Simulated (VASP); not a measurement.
# Co2Pd (P-3m1) in VASP: a series of runs

Runs on Co2Pd. Level: PBEsol. Tasks: single point.

Everything below comes from runs of VASP 6.6.1. Logs are shortened: lines on timing, memory, paths and dates and some standing lists are left out, and cuts for length are marked.

## 1. The cell of the first run

The structure is trigonal, space group P-3m1 (No. 164). The conventional cell has a = 2.638 Å, b = 2.638 Å, c = 6.319 Å, α = 90.00°, β = 90.00°, γ = 120.00°. Pd (site symmetry -3m) has 6 Pd at 2.64 Å and 6 Co at 2.68 Å within 3.5 Å. Within 3.2 Å of Co (site symmetry 3m) lie 9 Co at 2.43 to 2.64 Å and 3 Pd at 2.68 Å.

## 2. Single point, PBEsol, collinear spin, zero start

Contents of INCAR:

```
PREC     = Accurate       # precision mode
ENCUT    = 520            # plane-wave cutoff, eV
EDIFF    = 1E-7           # SCF threshold, eV
ISMEAR   = -1             # smearing method
SIGMA    = 0.05           # smearing width, eV
LREAL    = False          # projectors in reciprocal space
LASPH    = True           # aspherical terms in the spheres
NELM     = 150            # most SCF steps
ALGO     = Normal         # electronic algorithm
ISIF     = 2              # what is computed and relaxed
LWAVE    = False          # write WAVECAR
LCHARG   = False          # write CHGCAR
ISPIN    = 2              # spin polarisation
MAGMOM   = 0 0 0          # initial moments
LORBIT   = 11             # projections on sites
NUPDOWN  = 0.0            # fixed moment
LMAXMIX  = 4              # l up to which the mixer works
GGA      = PS             # functional
NBANDS   = 25             # bands
```

Contents of KPOINTS:

```
regular mesh
0
Gamma
  10 10 4
```

Contents of POSCAR:

```
Co2Pd
1.0
    2.6379305253      0.0000000000      0.0000000000
   -1.3189652627      2.2845148484      0.0000000000
    0.0000000000      0.0000000000      6.3193440000
Pd Co
1 2
Direct
    0.0000000000      0.0000000000      0.0000000000
    0.6666666667      0.3333333333      0.3497780000
    0.3333333333      0.6666666667      0.6502220000
```

Potentials or basis: VASP PAW PBE potentials, release 64 (Pd, Co).

On the command line:

```
$ cat potpaw_PBE.64/Pd/POTCAR potpaw_PBE.64/Co/POTCAR > POTCAR
$ mpirun -np 1 vasp_std > vasp.out
```

OUTCAR:

```text
PREC = Accurate
   ENCUT = 520
   EDIFF = 1E-7
   ISMEAR = -1
   LREAL = False
   LASPH = True
   NELM = 150
   ISIF = 2
   ISPIN = 2
   LORBIT = 11
   NUPDOWN = 0.0
   GGA = PS

 ion  position               nearest neighbor table
   1  0.000  0.000  0.000-   2 2.68   3 2.68   2 2.68   3 2.68   2 2.68   3 2.68
   2  0.667  0.333  0.350-   3 2.43   3 2.43   3 2.43   1 2.68   1 2.68   1 2.68
   3  0.333  0.667  0.650-   2 2.43   2 2.43   2 2.43   1 2.68   1 2.68   1 2.68

  LATTYP: Found a hexagonal cell.
 ALAT       =     2.6379305253
 C/A-ratio  =     2.3955687761

  Lattice vectors:

 A1 = (   2.6379305253,   0.0000000000,   0.0000000000)
 A2 = (  -1.3189652627,   2.2845148484,   0.0000000000)
 A3 = (   0.0000000000,   0.0000000000,   6.3193440000)

Analysis of symmetry for initial positions (statically):
=====================================================================
 Subroutine PRICEL returns:
 Original cell was already a primitive cell.

 Routine SETGRP: Setting up the symmetry group for a
 hexagonal supercell.

 Subroutine GETGRP returns: Found 12 space group operations
 (whereof 12 operations were pure point group operations)
 out of a pool of 24 trial point group operations.

The static configuration has the point symmetry D_3d.

Analysis of symmetry for dynamics (positions and initial velocities):
=====================================================================
 Subroutine PRICEL returns:
 Original cell was already a primitive cell.

 Routine SETGRP: Setting up the symmetry group for a
 hexagonal supercell.

 Subroutine GETGRP returns: Found 12 space group operations
 (whereof 12 operations were pure point group operations)
 out of a pool of 24 trial point group operations.

The dynamic configuration has the point symmetry D_3d.

Analysis of structural, dynamic, and magnetic symmetry:
=====================================================================
 Subroutine PRICEL returns:
 Original cell was already a primitive cell.

 Routine SETGRP: Setting up the symmetry group for a
 hexagonal supercell.

 Subroutine GETGRP returns: Found 12 space group operations
 (whereof 12 operations were pure point group operations)
 out of a pool of 24 trial point group operations.

The overall configuration has the point symmetry D_3d.

 Subroutine INISYM returns: Found 12 space group operations
 (whereof 12 operations are pure point group operations),
 and found     1 'primitive' translations

[... 117 lines left out ...]
  volume/ion in A,a.u.               =      12.69        85.67
  Fermi-wavevector in a.u.,A,eV,Ry     =   1.477580  2.792222 29.704828  2.183243
  Thomas-Fermi vector in A             =   2.591967
   LORBIT       =     11    0 simple, 1 ext, 2 COOP (PROOUT), +10 PAW based schemes
   GGA     = PS    functional components
   LHFCALC =     F    Hartree Fock is set to
   AEXX    =    0.0000 exact exchange contribution
   IVDW    =     0    specifies the selected vdW correction
   LEPSILON=     F    determine dielectric tensor
   LRPA    =     F    only Hartree local field effects (RPA)
 spin polarized calculation
  energy-cutoff  :      520.00
  volume of cell :       38.08
 maximum number of plane-waves:      1043
   NGX =  9   NGY =  9   NGZ = 23

 number of electron      27.9999999 magnetization      -0.0000000

 number of electron      27.9999999 magnetization       0.0000000

 Free energy of the ion-electron system (eV)
  ---------------------------------------------------
  ext. energy  EPLUGINS =         0.00000000
  ---------------------------------------------------
  free energy    TOTEN  =       -20.42987230 eV

  energy without entropy =      -20.35518748  energy(sigma->0) =      -20.39252989

 E-fermi :   9.3486     XC(G=0): -13.2455

 val. band max:        9.3358211756   @ k =   0.2000   0.2000   0.5000
 cond. band min:       9.3486612931   @ k =   0.3000   0.2000   0.5000
 fundamental gap:      0.0128401175
 Fermi energy:         9.3485527114

 spin component 1

 k-point     1 :       0.0000    0.0000    0.0000
  band No.  band energies     occupation
      1       1.2592      1.00000
      2       3.4975      1.00000
      3       4.7479      1.00000
      4       6.1494      1.00000
      5       6.1494      1.00000
      6       6.6709      1.00000
[... 661 lines left out ...]
     24      23.6862      0.00000
     25      26.3202      0.00000

 [... further k-points ...]

 spin component 2

 k-point     1 :       0.0000    0.0000    0.0000
  band No.  band energies     occupation
      1       1.2592      1.00000
      2       3.4975      1.00000
      3       4.7479      1.00000
      4       6.1494      1.00000
      5       6.1494      1.00000
      6       6.6709      1.00000
[... 661 lines left out ...]
     24      23.6862      0.00000
     25      26.3202      0.00000

 [... further k-points ...]
[... 5 lines left out ...]
  --------------------------------------------------------------------------------------
  -------------------------------------------------------------------------------------
  Total       -4.1667139     -4.1667139     -4.1412640      0.0000000      0.0000000     -0.0000000
  in kB     -175.2971805   -175.2971805   -174.2264825      0.0000000      0.0000000     -0.0000000
  external PRESSURE =    -174.9402812 kB  Pullay stress =       0.0000000 kB

 VOLUME and BASIS-vectors are now :
 -----------------------------------------------------------------------------
  energy-cutoff  :      520.00
  volume of cell :       38.08
      direct lattice vectors                 reciprocal lattice vectors
     2.637930525  0.000000000  0.000000000     0.379085040  0.218864850  0.000000000
    -1.318965263  2.284514848  0.000000000     0.000000000  0.437729700  0.000000000
     0.000000000  0.000000000  6.319344000     0.000000000  0.000000000  0.158244273

 POSITION                                       TOTAL-FORCE (eV/Angst)
 -----------------------------------------------------------------------------------
      0.00000      0.00000      0.00000        -0.000000      0.000000      0.000000
      1.31897      0.76150      2.21037        -0.000000      0.000000      0.310688
     -0.00000      1.52301      4.10898         0.000000     -0.000000     -0.310688
 -----------------------------------------------------------------------------------
    total drift:                                0.000000     -0.000000     -0.000000

  FREE ENERGIE OF THE ION-ELECTRON SYSTEM (eV)
  ---------------------------------------------------
  free  energy   TOTEN  =       -20.4298723040 eV

  energy  without entropy=      -20.3551874844  energy(sigma->0) =      -20.39252989

 total charge

# of ion       s       p       d       tot
------------------------------------------
    1        0.538   0.580   8.467   9.585
    2        0.438   0.422   7.237   8.098
    3        0.438   0.422   7.237   8.098
--------------------------------------------------
tot          1.415   1.424  22.941  25.780

 magnetization (x)

# of ion       s       p       d       tot
------------------------------------------
    1       -0.000   0.000   0.000  -0.000
    2        0.000   0.000   0.000   0.000
    3        0.000   0.000   0.000   0.000
--------------------------------------------------
tot         -0.000   0.000   0.000  -0.000
```

OSZICAR:

```text
N       E                     dE             d eps       ncg     rms          rms(c)
DAV:   1     0.174091953425E+03    0.17409E+03   -0.12325E+04  5032   0.135E+03
DAV:   2    -0.155625662639E+02   -0.18965E+03   -0.17414E+03  5032   0.280E+02
DAV:   3    -0.239741086240E+02   -0.84115E+01   -0.79904E+01  5824   0.740E+01
DAV:   4    -0.241238311686E+02   -0.14972E+00   -0.14958E+00  6151   0.843E+00
DAV:   5    -0.241296586824E+02   -0.58275E-02   -0.58270E-02  6316   0.164E+00    0.193E+01
DAV:   6    -0.379597137119E+02   -0.13830E+02   -0.92260E+01  5977   0.116E+02    0.404E+01
DAV:   7    -0.206406505986E+02    0.17319E+02   -0.74359E+01  6349   0.680E+01    0.529E+00
DAV:   8    -0.204746013944E+02    0.16605E+00   -0.11897E+00  5994   0.954E+00    0.251E+00
DAV:   9    -0.204342854239E+02    0.40316E-01   -0.95704E-02  7564   0.289E+00    0.566E-01
DAV:  10    -0.204320610589E+02    0.22244E-02   -0.11302E-02  6158   0.958E-01    0.585E-01
DAV:  11    -0.204298771356E+02    0.21839E-02   -0.73689E-03  7571   0.782E-01    0.179E-01
DAV:  12    -0.204298932895E+02   -0.16154E-04   -0.43823E-04  6996   0.157E-01    0.767E-02
DAV:  13    -0.204298735598E+02    0.19730E-04   -0.74508E-05  7345   0.755E-02    0.136E-02
DAV:  14    -0.204298728003E+02    0.75946E-06   -0.48531E-06  7434   0.143E-02    0.450E-03
DAV:  15    -0.204298723915E+02    0.40885E-06   -0.27037E-07  4500   0.506E-03    0.193E-03
DAV:  16    -0.204298722675E+02    0.12402E-06   -0.64949E-08  2865   0.186E-03    0.365E-04
DAV:  17    -0.204298723040E+02   -0.36520E-07   -0.10367E-08  2739   0.115E-03
   1 F= -.20429872E+02 E0= -.20392530E+02  d E =-.746848E-01  mag=     0.0000
```

Run time: 3.1 min. Hardware: 1 thread of Intel Xeon 8259CL, shared host; peak memory 0.22 GiB.

Results:

| Item | Value |
| --- | --- |
| Free energy | -20.4299 eV |
| Pressure | -17.5 GPa |
| Largest force | 0.311 eV/Å |
| Net moment | 0.00 μB per cell |
| Valence electrons inside the program's atomic spheres | Pd 9.59; Co 8.10 |

Forces in eV/Å, atoms in the order of the input:
```
Pd   0.000  0.000  0.000
Co   0.000  0.000  0.311
Co   0.000  0.000 -0.311
```

Caveat: the cell stands under tension; the PAW data sets were made with another functional, which shifts forces and pressure a little; the total moment is fixed, so each spin has its own Fermi level and the state may be an excited one.

## 3. Single point, PBEsol, collinear spin, ferromagnetic start

Contents of INCAR:

```
SYSTEM = Co2Pd
PREC = Accurate ; ENCUT = 520
EDIFF = 1E-6 ; ISMEAR = -1
SIGMA = 0.05 ; LREAL = .False.
LASPH = .True. ; NELM = 150
ALGO = Normal ; ISIF = 2
LWAVE = .False. ; LCHARG = .False.
ISPIN = 2 ; MAGMOM = 0 0.5 0.5
LORBIT = 11 ; NUPDOWN = 1.0
LMAXMIX = 4 ; GGA = PS
NBANDS = 25
```

Contents of KPOINTS:

```
Automatic mesh
0
Gamma
  10 10 4
  0 0 0
```

POSCAR is that of step 2.

Potentials or basis: VASP PAW PBE potentials, release 64 (Pd, Co).

On the command line:

```
$ cat potpaw_PBE.64/Pd/POTCAR potpaw_PBE.64/Co/POTCAR > POTCAR
$ mpirun -np 1 vasp_std > vasp.out
```

Wall time 3.1 min (1 thread of Intel Xeon 8259CL, shared host); peak memory 0.22 GiB.

It converged, with:

```
Free energy                                           : -20.5060 eV
Pressure                                              : -16.8 GPa
Largest force                                         : 0.314 eV/Å
Net moment                                            : 1.00 μB per cell
Site moments                                          : Pd -0.14; Co +0.58 μB
Valence electrons inside the program's atomic spheres : Pd 9.59; Co 8.10
```

Forces on the atoms (eV/Å):
```
Pd   0.000  0.000  0.000
Co   0.000  0.000  0.314
Co   0.000  0.000 -0.314
```

Stress tensor (GPa, compression positive):
```
-16.72   0.00   0.00
  0.00 -16.72   0.00
  0.00   0.00 -16.89
```

Caveat: the cell stands under tension; the PAW data sets were made with another functional, which shifts forces and pressure a little; the total moment is fixed, so each spin has its own Fermi level and the state may be an excited one.
